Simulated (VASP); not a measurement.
# Na3Y4S8 (a cell with a defect) in VASP: notebook

Runs on Na3Y4S8 (a cell with a defect). Level: PBE. Tasks: single point.

Everything below comes from runs of VASP 6.6.1. Logs are shortened: lines on timing, memory, paths and dates and some standing lists are left out, and cuts for length are marked.

## (1) Starting point

The cell holds a defect, 15 atoms: a = 7.942 Å, b = 7.942 Å, c = 7.025 Å, α = 73.58°, β = 106.42°, γ = 120.00°.

## (2) Single point, PBE

The input, INCAR:

```
SYSTEM = Na3Y4S8
  PREC = Accurate
  ENCUT = 520
  EDIFF = 1E-6
  ISMEAR = -1
  SIGMA = 0.1
  LREAL = Auto
  LASPH = .True.
  NELM = 100
  ALGO = Fast
  ISIF = 2
  LWAVE = .False.
  LCHARG = .False.
  GGA = PE
  NBANDS = 70
```

The input, KPOINTS:

```
regular mesh
0
Gamma
  2 2 2
  0 0 0
```

The input, POSCAR:

```
Na3Y4S8
1.0
    7.9422533100      0.0000005800      0.0000002000
   -3.9711271600      6.8781928400     -0.0000001000
   -1.9855635800      1.1463653800      6.6402639500
Y S Na
4 8 3
Direct
    0.2526799572      0.2538638491      0.4996760671
    0.2469437623      0.7486671656      0.5007990722
    0.7474701707      0.2481578802      0.4985450729
    0.7463653821      0.7475494375      0.4996813305
    0.1183385366      0.3759914684      0.7222663210
    0.3748004998      0.1195295692      0.2770716572
    0.1158950609      0.8793995132      0.7310265226
    0.3810151694      0.6254953374      0.2721970090
    0.6243017658      0.3822029914      0.7271754481
    0.8782049775      0.1170829699      0.2683439769
    0.6070885373      0.8829020579      0.7101392358
    0.8817007132      0.6082934666      0.2891771922
    0.0117693730      0.4927812110     -0.0002112797
    0.4915850316      0.0129669247     -0.0004399068
    0.8757411303      0.8769415903     -0.0003453308
```

Potentials or basis: VASP PAW PBE potentials, release 64 (Y_sv, S, Na_pv).

The run is started by

```console
> cat potpaw_PBE.64/Y_sv/POTCAR potpaw_PBE.64/S/POTCAR potpaw_PBE.64/Na_pv/POTCAR > POTCAR
> mpirun -np 1 vasp_std > vasp.out
```

OUTCAR:

```text
SYSTEM = Na3Y4S8
   PREC = Accurate
   ENCUT = 520
   EDIFF = 1E-6
   ISMEAR = -1
   LREAL = Auto
   LASPH = .True.
   NELM = 100
   ISIF = 2
   GGA = PE

 ion  position               nearest neighbor table
   1  0.253  0.254  0.500-   6 2.71   5 2.71   9 2.75   8 2.75   7 2.78  10 2.78   4 3.92   3 3.95
                             2 3.96   2 3.99   3 3.99   4 4.02
   2  0.247  0.749  0.501-  11 2.63  12 2.67   6 2.73   5 2.74   8 2.75   7 2.79   1 3.96   4 3.97
                             3 3.97   3 3.97   4 3.97   1 3.99
   3  0.747  0.248  0.499-  12 2.63  11 2.67   5 2.73   6 2.74   9 2.75  10 2.79   1 3.95   4 3.97
                             2 3.97   2 3.97   4 3.97   1 3.99
   4  0.746  0.748  0.500-   8 2.71   9 2.71  10 2.75   7 2.75  11 2.75  12 2.75   1 3.92   2 3.97
                             3 3.97   3 3.97   2 3.97   1 4.02
   5  0.118  0.376  0.722-   1 2.71   3 2.73   2 2.74
   6  0.375  0.120  0.277-   1 2.71   2 2.73   3 2.74
   7  0.116  0.879  0.731-   4 2.75   1 2.78   2 2.79
   8  0.381  0.625  0.272-   4 2.71   1 2.75   2 2.75
   9  0.624  0.382  0.727-   4 2.71   1 2.75   3 2.75
  10  0.878  0.117  0.268-   4 2.75   1 2.78   3 2.79
  11  0.607  0.883  0.710-  15 2.51   2 2.63   3 2.67   4 2.75
  12  0.882  0.608  0.289-  15 2.51   3 2.63   2 2.67   4 2.75
  13  0.012  0.493  1.000-
  14  0.492  0.013  1.000-
  15  0.876  0.877  1.000-  11 2.51  12 2.51

  LATTYP: Found a base centered monoclinic cell.
 ALAT       =    13.7563862620
 B/A-ratio  =     0.5773502690
 C/A-ratio  =     0.5106672326
 COS(beta)  =    -0.3263703958

  Lattice vectors:

 A1 = (   3.9711271600,  -6.8781928400,   0.0000001000)
 A2 = (   7.9422533100,   0.0000005800,   0.0000002000)
 A3 = (  -1.9855635800,   1.1463653800,   6.6402639500)

Analysis of symmetry for initial positions (statically):
=====================================================================
 Subroutine PRICEL returns:
 Original cell was already a primitive cell.

 Routine SETGRP: Setting up the symmetry group for a
 base centered monoclinic supercell.

 Subroutine GETGRP returns: Found  1 space group operations
 (whereof  1 operations were pure point group operations)
 out of a pool of  4 trial point group operations.

The static configuration has the point symmetry C_1 .

Analysis of symmetry for dynamics (positions and initial velocities):
=====================================================================
 Subroutine PRICEL returns:
 Original cell was already a primitive cell.

[... 134 lines left out ...]
   IMIX   =      4    mixing-type and parameters
     AMIX     =   0.40;   BMIX     =  1.00
     AMIX_MAG =   1.60;   BMIX_MAG =  1.00
  volume/ion in A,a.u.               =      24.18       163.20
  Fermi-wavevector in a.u.,A,eV,Ry     =   1.109770  2.097162 16.756806  1.231590
  Thomas-Fermi vector in A             =   2.246314
   LORBIT       =      0    0 simple, 1 ext, 2 COOP (PROOUT), +10 PAW based schemes
   GGA     = PE    functional components
   LHFCALC =     F    Hartree Fock is set to
   AEXX    =    0.0000 exact exchange contribution
   IVDW    =     0    specifies the selected vdW correction
   LEPSILON=     F    determine dielectric tensor
   LRPA    =     F    only Hartree local field effects (RPA)
 non-spin polarized calculation
 RMM-DIIS sequential band-by-band and
  energy-cutoff  :      520.00
  volume of cell :      362.75
 maximum number of plane-waves:      9795
 NGX is ok and might be reduce to    60
   NGX = 29   NGY = 29   NGZ = 27

 number of electron     113.0000006 magnetization

 Free energy of the ion-electron system (eV)
  ---------------------------------------------------
  ext. energy  EPLUGINS =         0.00000000
  ---------------------------------------------------
  free energy    TOTEN  =       -88.68785531 eV

  energy without entropy =      -88.49245835  energy(sigma->0) =      -88.59015683

 E-fermi :   1.7579     XC(G=0):  -8.8616

 val. band max:        1.7567819827   @ k =   0.0000  -0.0000   0.5000
 cond. band min:       1.8097284261   @ k =   0.0000   0.0000   0.0000
 fundamental gap:      0.0529464434
 Fermi energy:         1.7579064277

 k-point     1 :       0.0000    0.0000    0.0000
  band No.  band energies     occupation
      1     -39.6187      2.00000
      2     -39.5806      2.00000
      3     -39.4046      2.00000
      4     -39.3976      2.00000
      5     -20.6074      2.00000
      6     -20.6036      2.00000
[... 557 lines left out ...]
     67       6.4778      0.00000
     68       6.6002      0.00000
 [bands above 68 left out]

------------------------ aborting loop because EDIFF is reached ----------------------------------------

  FORCE on cell =-STRESS in cart. coord.  units (eV):
  Direction    XX          YY          ZZ          XY          YZ          ZX
  --------------------------------------------------------------------------------------
  -------------------------------------------------------------------------------------
  Total        2.2702012      2.8407580      5.6073659      0.4981711     -1.3630563      2.3624051
  in kB       10.0270109     12.5470427     24.7665796      2.2003193     -6.0203386     10.4342565
  external PRESSURE =      15.7802111 kB  Pullay stress =       0.0000000 kB

 VOLUME and BASIS-vectors are now :
 -----------------------------------------------------------------------------
  energy-cutoff  :      520.00
  volume of cell :      362.75
      direct lattice vectors                 reciprocal lattice vectors
     7.942253310  0.000000580  0.000000200     0.125908846  0.072693519  0.025099407
    -3.971127160  6.878192840 -0.000000100    -0.000000010  0.145387020 -0.025099404
    -1.985563580  1.146365380  6.640263950    -0.000000004 -0.000000000  0.150596422

 POSITION                                       TOTAL-FORCE (eV/Angst)
 -----------------------------------------------------------------------------------
      0.00658      2.31894      3.31798        -0.021540     -0.037663     -0.000264
     -2.00613      5.72358      3.32544        -0.051175     -0.057340     -0.001872
      3.96124      2.27839      3.31047        -0.023012     -0.073457      0.002251
      1.96706      5.71461      3.31802        -0.028374     -0.049697     -0.000476
     -1.98734      3.41412      4.79604        -0.059881     -0.059736     -0.003363
      1.95195      1.13977      1.83983        -0.022065     -0.080766      0.003291
     -4.02324      6.88670      4.85421        -0.025257     -0.035238     -0.004234
      0.00173      4.61431      1.80746        -0.077309     -0.037019      0.033738
      1.99673      3.46247      4.82864         0.005768     -0.085814     -0.033804
      5.97716      1.11294      1.78187        -0.017827     -0.039448      0.003257
     -0.09449      6.88685      4.71551         0.008497     -0.115764      0.067175
      4.01290      4.51546      1.92021        -0.105322     -0.050004     -0.065629
     -3.84857      4.53557      6.63886        -0.024780     -0.024046     -0.003863
      1.86811      1.23505      6.63734        -0.007780     -0.033301      0.003503
      1.48803      7.17774      6.63797         0.450057      0.779295      0.000290
 -----------------------------------------------------------------------------------
    total drift:                               -0.000164      0.001993      0.002568

  FREE ENERGIE OF THE ION-ELECTRON SYSTEM (eV)
  ---------------------------------------------------
  free  energy   TOTEN  =       -88.6878553122 eV

  energy  without entropy=      -88.4924583471  energy(sigma->0) =      -88.59015683
```

OSZICAR:

```text
N       E                     dE             d eps       ncg     rms          rms(c)
DAV:   1     0.962299218669E+03    0.96230E+03   -0.52307E+04  1120   0.156E+03
DAV:   2     0.280966595867E+02   -0.93420E+03   -0.89169E+03  1264   0.402E+02
DAV:   3    -0.855561294557E+02   -0.11365E+03   -0.11166E+03  1444   0.132E+02
[... 18 lines left out ...]
RMM:  22    -0.886878499599E+02   -0.43850E-05   -0.48970E-05  1665   0.131E-02    0.271E-03
RMM:  23    -0.886878524441E+02   -0.24842E-05   -0.27715E-05  1217   0.876E-03    0.435E-03
RMM:  24    -0.886878539130E+02   -0.14688E-05   -0.16638E-05  1267   0.772E-03    0.383E-03
RMM:  25    -0.886878548651E+02   -0.95214E-06   -0.10972E-05  1133   0.656E-03    0.426E-03
RMM:  26    -0.886878553122E+02   -0.44710E-06   -0.62657E-06  1120   0.591E-03
   1 F= -.88687855E+02 E0= -.88590157E+02  d E =-.195397E+00
```

Wall time 12 min (1 thread of Intel Xeon Platinum 8259CL at 2.50GHz (Skylake/Cascade Lake), shared host); peak memory 0.51 GiB.

What came out:

- Free energy: -88.6879 eV
- Pressure: 1.6 GPa
- Largest force: 0.900 eV/Å
- Band gap on the k mesh: none (metal or under the smearing width)

Forces on the atoms (eV/Å):
```
Y   -0.022 -0.038  0.000
Y   -0.051 -0.057 -0.002
Y   -0.023 -0.073  0.002
Y   -0.028 -0.050  0.000
S   -0.060 -0.060 -0.003
S   -0.022 -0.081  0.003
S   -0.025 -0.035 -0.004
S   -0.077 -0.037  0.034
S    0.006 -0.086 -0.034
S   -0.018 -0.039  0.003
S    0.008 -0.116  0.067
S   -0.105 -0.050 -0.066
Na  -0.025 -0.024 -0.004
Na  -0.008 -0.033  0.004
Na   0.450  0.779  0.000
```

Stress tensor (GPa, compression positive):
```
 1.00  0.22  1.04
 0.22  1.25 -0.60
 1.04 -0.60  2.48
```

Levels at points of the mesh, in eV from the Fermi level:
```csv
k point,band 53,band 54,band 55,band 56,band 57,band 58,band 59,band 60,band 61,band 62
"(0.00, 0.00, 0.00)",-0.64,-0.57,-0.05,0.05,0.07,2.51,2.85,2.92,3.58,3.62
"(0.50, 0.00, 0.00)",-0.67,-0.52,-0.36,-0.21,-0.15,3.16,3.26,3.73,3.83,4.00
"(0.00, 0.50, 0.00)",-0.67,-0.52,-0.36,-0.21,-0.15,3.16,3.26,3.73,3.83,4.00
"(0.50, 0.50, 0.00)",-0.85,-0.49,-0.37,-0.29,-0.07,3.08,3.30,3.87,3.95,4.19
"(0.00, 0.00, 0.50)",-0.70,-0.66,-0.59,-0.02,0.00,2.45,2.52,2.91,3.60,3.65
"(0.50, 0.00, 0.50)",-0.71,-0.57,-0.44,-0.34,-0.30,2.95,3.04,3.73,3.85,3.97
"(0.00, 0.50, 0.50)",-0.71,-0.57,-0.44,-0.34,-0.30,2.95,3.04,3.73,3.85,3.97
"(0.50, 0.50, 0.50)",-0.54,-0.53,-0.40,-0.38,-0.23,2.89,3.21,3.58,3.60,3.85
```

Caveat: the k mesh is coarse (spacing up to 0.47 Å⁻¹), so the values aren't converged.

## (3) Single point, PBE

The input, INCAR:

```
SYSTEM = Na3Y4S8
ALGO = Fast
EDIFF = 1E-6
ENCUT = 520
GGA = PE
ISIF = 2
ISMEAR = -1
LASPH = .TRUE.
LCHARG = .FALSE.
LREAL = Auto
LWAVE = .FALSE.
NBANDS = 70
NELM = 60
PREC = Accurate
SIGMA = 0.1
```

The input, KPOINTS:

```
k-points
0
G
  2 2 2
  0 0 0
```

The input, POSCAR:

```
Na3Y4S8
1.0
    7.9422533100      0.0000005800      0.0000002000
   -3.9711271600      6.8781928400     -0.0000001000
   -1.9855635800      1.1463653800      6.6402639500
Y S Na
4 8 3
Direct
    0.2513103770      0.2524440629      0.4997070900
    0.2512893301      0.7470143665      0.5092747894
    0.7459309028      0.2524108195      0.4902601614
    0.7458014318      0.7469731376      0.4997082873
    0.1126608336      0.3732043312      0.7237365941
    0.3721071321      0.1137714534      0.2757208073
    0.1189808398      0.8792425708      0.7306771388
    0.3759813056      0.6222760159      0.2774746608
    0.6211249788      0.3771511761      0.7219182776
    0.8781102117      0.1201433176      0.2687097757
    0.6250866097      0.8856659687      0.7237511942
    0.8845504849      0.6262022717      0.2757223055
   -0.0015031450      0.4996972709     -0.0002950108
    0.4985078788     -0.0002626269     -0.0003078341
    0.9985589237      0.9997101062     -0.0003057258
```

Potentials or basis: VASP PAW PBE potentials, release 64 (Y_sv, S, Na_pv).

The run is started by

```console
> cat potpaw_PBE.64/Y_sv/POTCAR potpaw_PBE.64/S/POTCAR potpaw_PBE.64/Na_pv/POTCAR > POTCAR
> mpirun -np 1 vasp_std > vasp.out
```

OUTCAR:

```text
SYSTEM = Na3Y4S8
   EDIFF = 1E-6
   ENCUT = 520
   GGA = PE
   ISIF = 2
   ISMEAR = -1
   LASPH = .TRUE.
   LREAL = Auto
   NELM = 60
   PREC = Accurate

 ion  position               nearest neighbor table
   1  0.251  0.252  0.500-   9 2.72   8 2.72   5 2.74   6 2.74   7 2.77  10 2.77   4 3.93   2 3.95
                             3 3.95   3 4.00   2 4.00   4 4.01
   2  0.251  0.747  0.509-   8 2.72  11 2.73   5 2.73  12 2.74   6 2.74   7 2.75   4 3.95   1 3.95
                             3 3.97   3 3.97   1 4.00   4 4.00
   3  0.746  0.252  0.490-   9 2.72  12 2.73   6 2.73   5 2.74  11 2.74  10 2.75   4 3.95   1 3.95
                             2 3.97   2 3.97   1 4.00   4 4.00
   4  0.746  0.747  0.500-   9 2.72   8 2.72  11 2.74  12 2.74   7 2.77  10 2.77   1 3.93   2 3.95
                             3 3.95   3 4.00   2 4.00   1 4.01
   5  0.113  0.373  0.724-   2 2.73   3 2.74   1 2.74
   6  0.372  0.114  0.276-   3 2.73   2 2.74   1 2.74
   7  0.119  0.879  0.731-   2 2.75   4 2.77   1 2.77
   8  0.376  0.622  0.277-   4 2.72   2 2.72   1 2.72
   9  0.621  0.377  0.722-   1 2.72   3 2.72   4 2.72
  10  0.878  0.120  0.269-   3 2.75   4 2.77   1 2.77
  11  0.625  0.886  0.724-   2 2.73   3 2.74   4 2.74
  12  0.885  0.626  0.276-   3 2.73   2 2.74   4 2.74
  13  0.998  0.500  1.000-
  14  0.499  1.000  1.000-
  15  0.999  1.000  1.000-

  LATTYP: Found a base centered monoclinic cell.
 ALAT       =    13.7563862620
 B/A-ratio  =     0.5773502690
 C/A-ratio  =     0.5106672326
 COS(beta)  =    -0.3263703958

  Lattice vectors:

 A1 = (   3.9711271600,  -6.8781928400,   0.0000001000)
 A2 = (   7.9422533100,   0.0000005800,   0.0000002000)
 A3 = (  -1.9855635800,   1.1463653800,   6.6402639500)
[... 165 lines left out ...]
   LEPSILON=     F    determine dielectric tensor
   LRPA    =     F    only Hartree local field effects (RPA)
 non-spin polarized calculation
 RMM-DIIS sequential band-by-band and
  energy-cutoff  :      520.00
  volume of cell :      362.75
 maximum number of plane-waves:      9795
 NGX is ok and might be reduce to    60
   NGX = 29   NGY = 29   NGZ = 27

 number of electron     113.0000022 magnetization

 Free energy of the ion-electron system (eV)
  ---------------------------------------------------
  ext. energy  EPLUGINS =         0.00000000
  ---------------------------------------------------
  free energy    TOTEN  =       -89.21982155 eV

  energy without entropy =      -89.02644668  energy(sigma->0) =      -89.12313412

 E-fermi :   1.7317     XC(G=0):  -8.8774

 val. band max:        1.7304136951   @ k =   0.0000  -0.0000   0.5000
 cond. band min:       1.8024136883   @ k =   0.0000   0.0000   0.0000
 fundamental gap:      0.0719999931
 Fermi energy:         1.7317195355

 k-point     1 :       0.0000    0.0000    0.0000
  band No.  band energies     occupation
      1     -39.6223      2.00000
      2     -39.6152      2.00000
      3     -39.4780      2.00000
      4     -39.4715      2.00000
      5     -20.5824      2.00000
      6     -20.5724      2.00000
[... 557 lines left out ...]
     67       6.5012      0.00000
     68       6.5337      0.00000
 [bands above 68 left out]

------------------------ aborting loop because EDIFF is reached ----------------------------------------

  FORCE on cell =-STRESS in cart. coord.  units (eV):
  Direction    XX          YY          ZZ          XY          YZ          ZX
  --------------------------------------------------------------------------------------
  -------------------------------------------------------------------------------------
  Total        1.0285602      1.1327108      1.6115802      0.0890772      0.0222120     -0.0397047
  in kB        4.5429384      5.0029504      7.1180174      0.3934355      0.0981060     -0.1753677
  external PRESSURE =       5.5546354 kB  Pullay stress =       0.0000000 kB

 VOLUME and BASIS-vectors are now :
 -----------------------------------------------------------------------------
  energy-cutoff  :      520.00
  volume of cell :      362.75
      direct lattice vectors                 reciprocal lattice vectors
     7.942253310  0.000000580  0.000000200     0.125908846  0.072693519  0.025099407
    -3.971127160  6.878192840 -0.000000100    -0.000000010  0.145387020 -0.025099404
    -1.985563580  1.146365380  6.640263950    -0.000000004 -0.000000000  0.150596422

 POSITION                                       TOTAL-FORCE (eV/Angst)
 -----------------------------------------------------------------------------------
      0.00128      2.30921      3.31819        -0.002057     -0.003935     -0.001079
     -1.98188      5.72192      3.38172         0.001027     -0.001048     -0.000056
      3.94857      2.29815      3.25546        -0.003403      0.000619     -0.003448
      1.96482      5.71067      3.31820         0.003412      0.003078     -0.001090
     -2.02429      3.39664      4.80580         0.001363     -0.000411     -0.000948
      1.95611      1.09862      1.83086        -0.000590      0.001305      0.002757
     -3.99741      6.88522      4.85189        -0.000962      0.000631     -0.000888
     -0.03594      4.59822      1.84251         0.002323     -0.002303      0.001927
      2.00200      3.42170      4.79373        -0.003365      0.000625     -0.002091
      5.96353      1.13441      1.78430         0.000744      0.000070      0.002163
      0.01045      6.92146      4.80590         0.002395     -0.000075     -0.001373
      3.99113      4.62322      1.83087        -0.001663      0.001028      0.002126
      3.96098      4.58304      6.63831         0.000339      0.000231      0.000427
     -1.99576      8.02240      6.63822         0.000360      0.000063      0.000683
      1.97588      8.02221      6.63823         0.000078      0.000123      0.000891
 -----------------------------------------------------------------------------------
    total drift:                                0.006474      0.000249     -0.000419

  FREE ENERGIE OF THE ION-ELECTRON SYSTEM (eV)
  ---------------------------------------------------
  free  energy   TOTEN  =       -89.2198215522 eV

  energy  without entropy=      -89.0264466843  energy(sigma->0) =      -89.12313412
```

stdout:

```text
POSCAR found type information on POSCAR Y S Na
 POSCAR found :  3 types and      15 ions
 scaLAPACK will be used
 LDA part: xc-table for (Slater+PW92), standard interpolation
 POSCAR, INCAR and KPOINTS ok, starting setup
 FFT: planning ... GRIDC
 FFT: planning ... GRID_SOFT
 FFT: planning ... GRID
 WAVECAR not read
 entering main loop
WARNING in EDDRMM: call to ZHEGV failed, returncode =   6  3      7
WARNING in EDDRMM: call to ZHEGV failed, returncode =   8  4     28
WARNING in EDDRMM: call to ZHEGV failed, returncode =   8  4     61
```

It took 12 min on 1 thread of Intel Xeon Platinum 8259CL at 2.50GHz (Skylake/Cascade Lake), shared host; peak memory 0.51 GiB.

Results:

```
Free energy            : -89.2198 eV
Pressure               : 0.6 GPa
Largest force          : 0.005 eV/Å
Band gap on the k mesh : none (metal or under the smearing width)
```

Forces on the atoms (eV/Å):
```
Y   -0.002 -0.004 -0.001
Y    0.001 -0.001  0.000
Y   -0.003  0.001 -0.003
Y    0.003  0.003 -0.001
S    0.001  0.000 -0.001
S   -0.001  0.001  0.003
S   -0.001  0.001 -0.001
S    0.002 -0.002  0.002
S   -0.003  0.001 -0.002
S    0.001  0.000  0.002
S    0.002  0.000 -0.001
S   -0.002  0.001  0.002
Na   0.000  0.000  0.000
Na   0.000  0.000  0.001
Na   0.000  0.000  0.001
```

Caveat: the k mesh is coarse (spacing up to 0.47 Å⁻¹), so the values aren't converged.
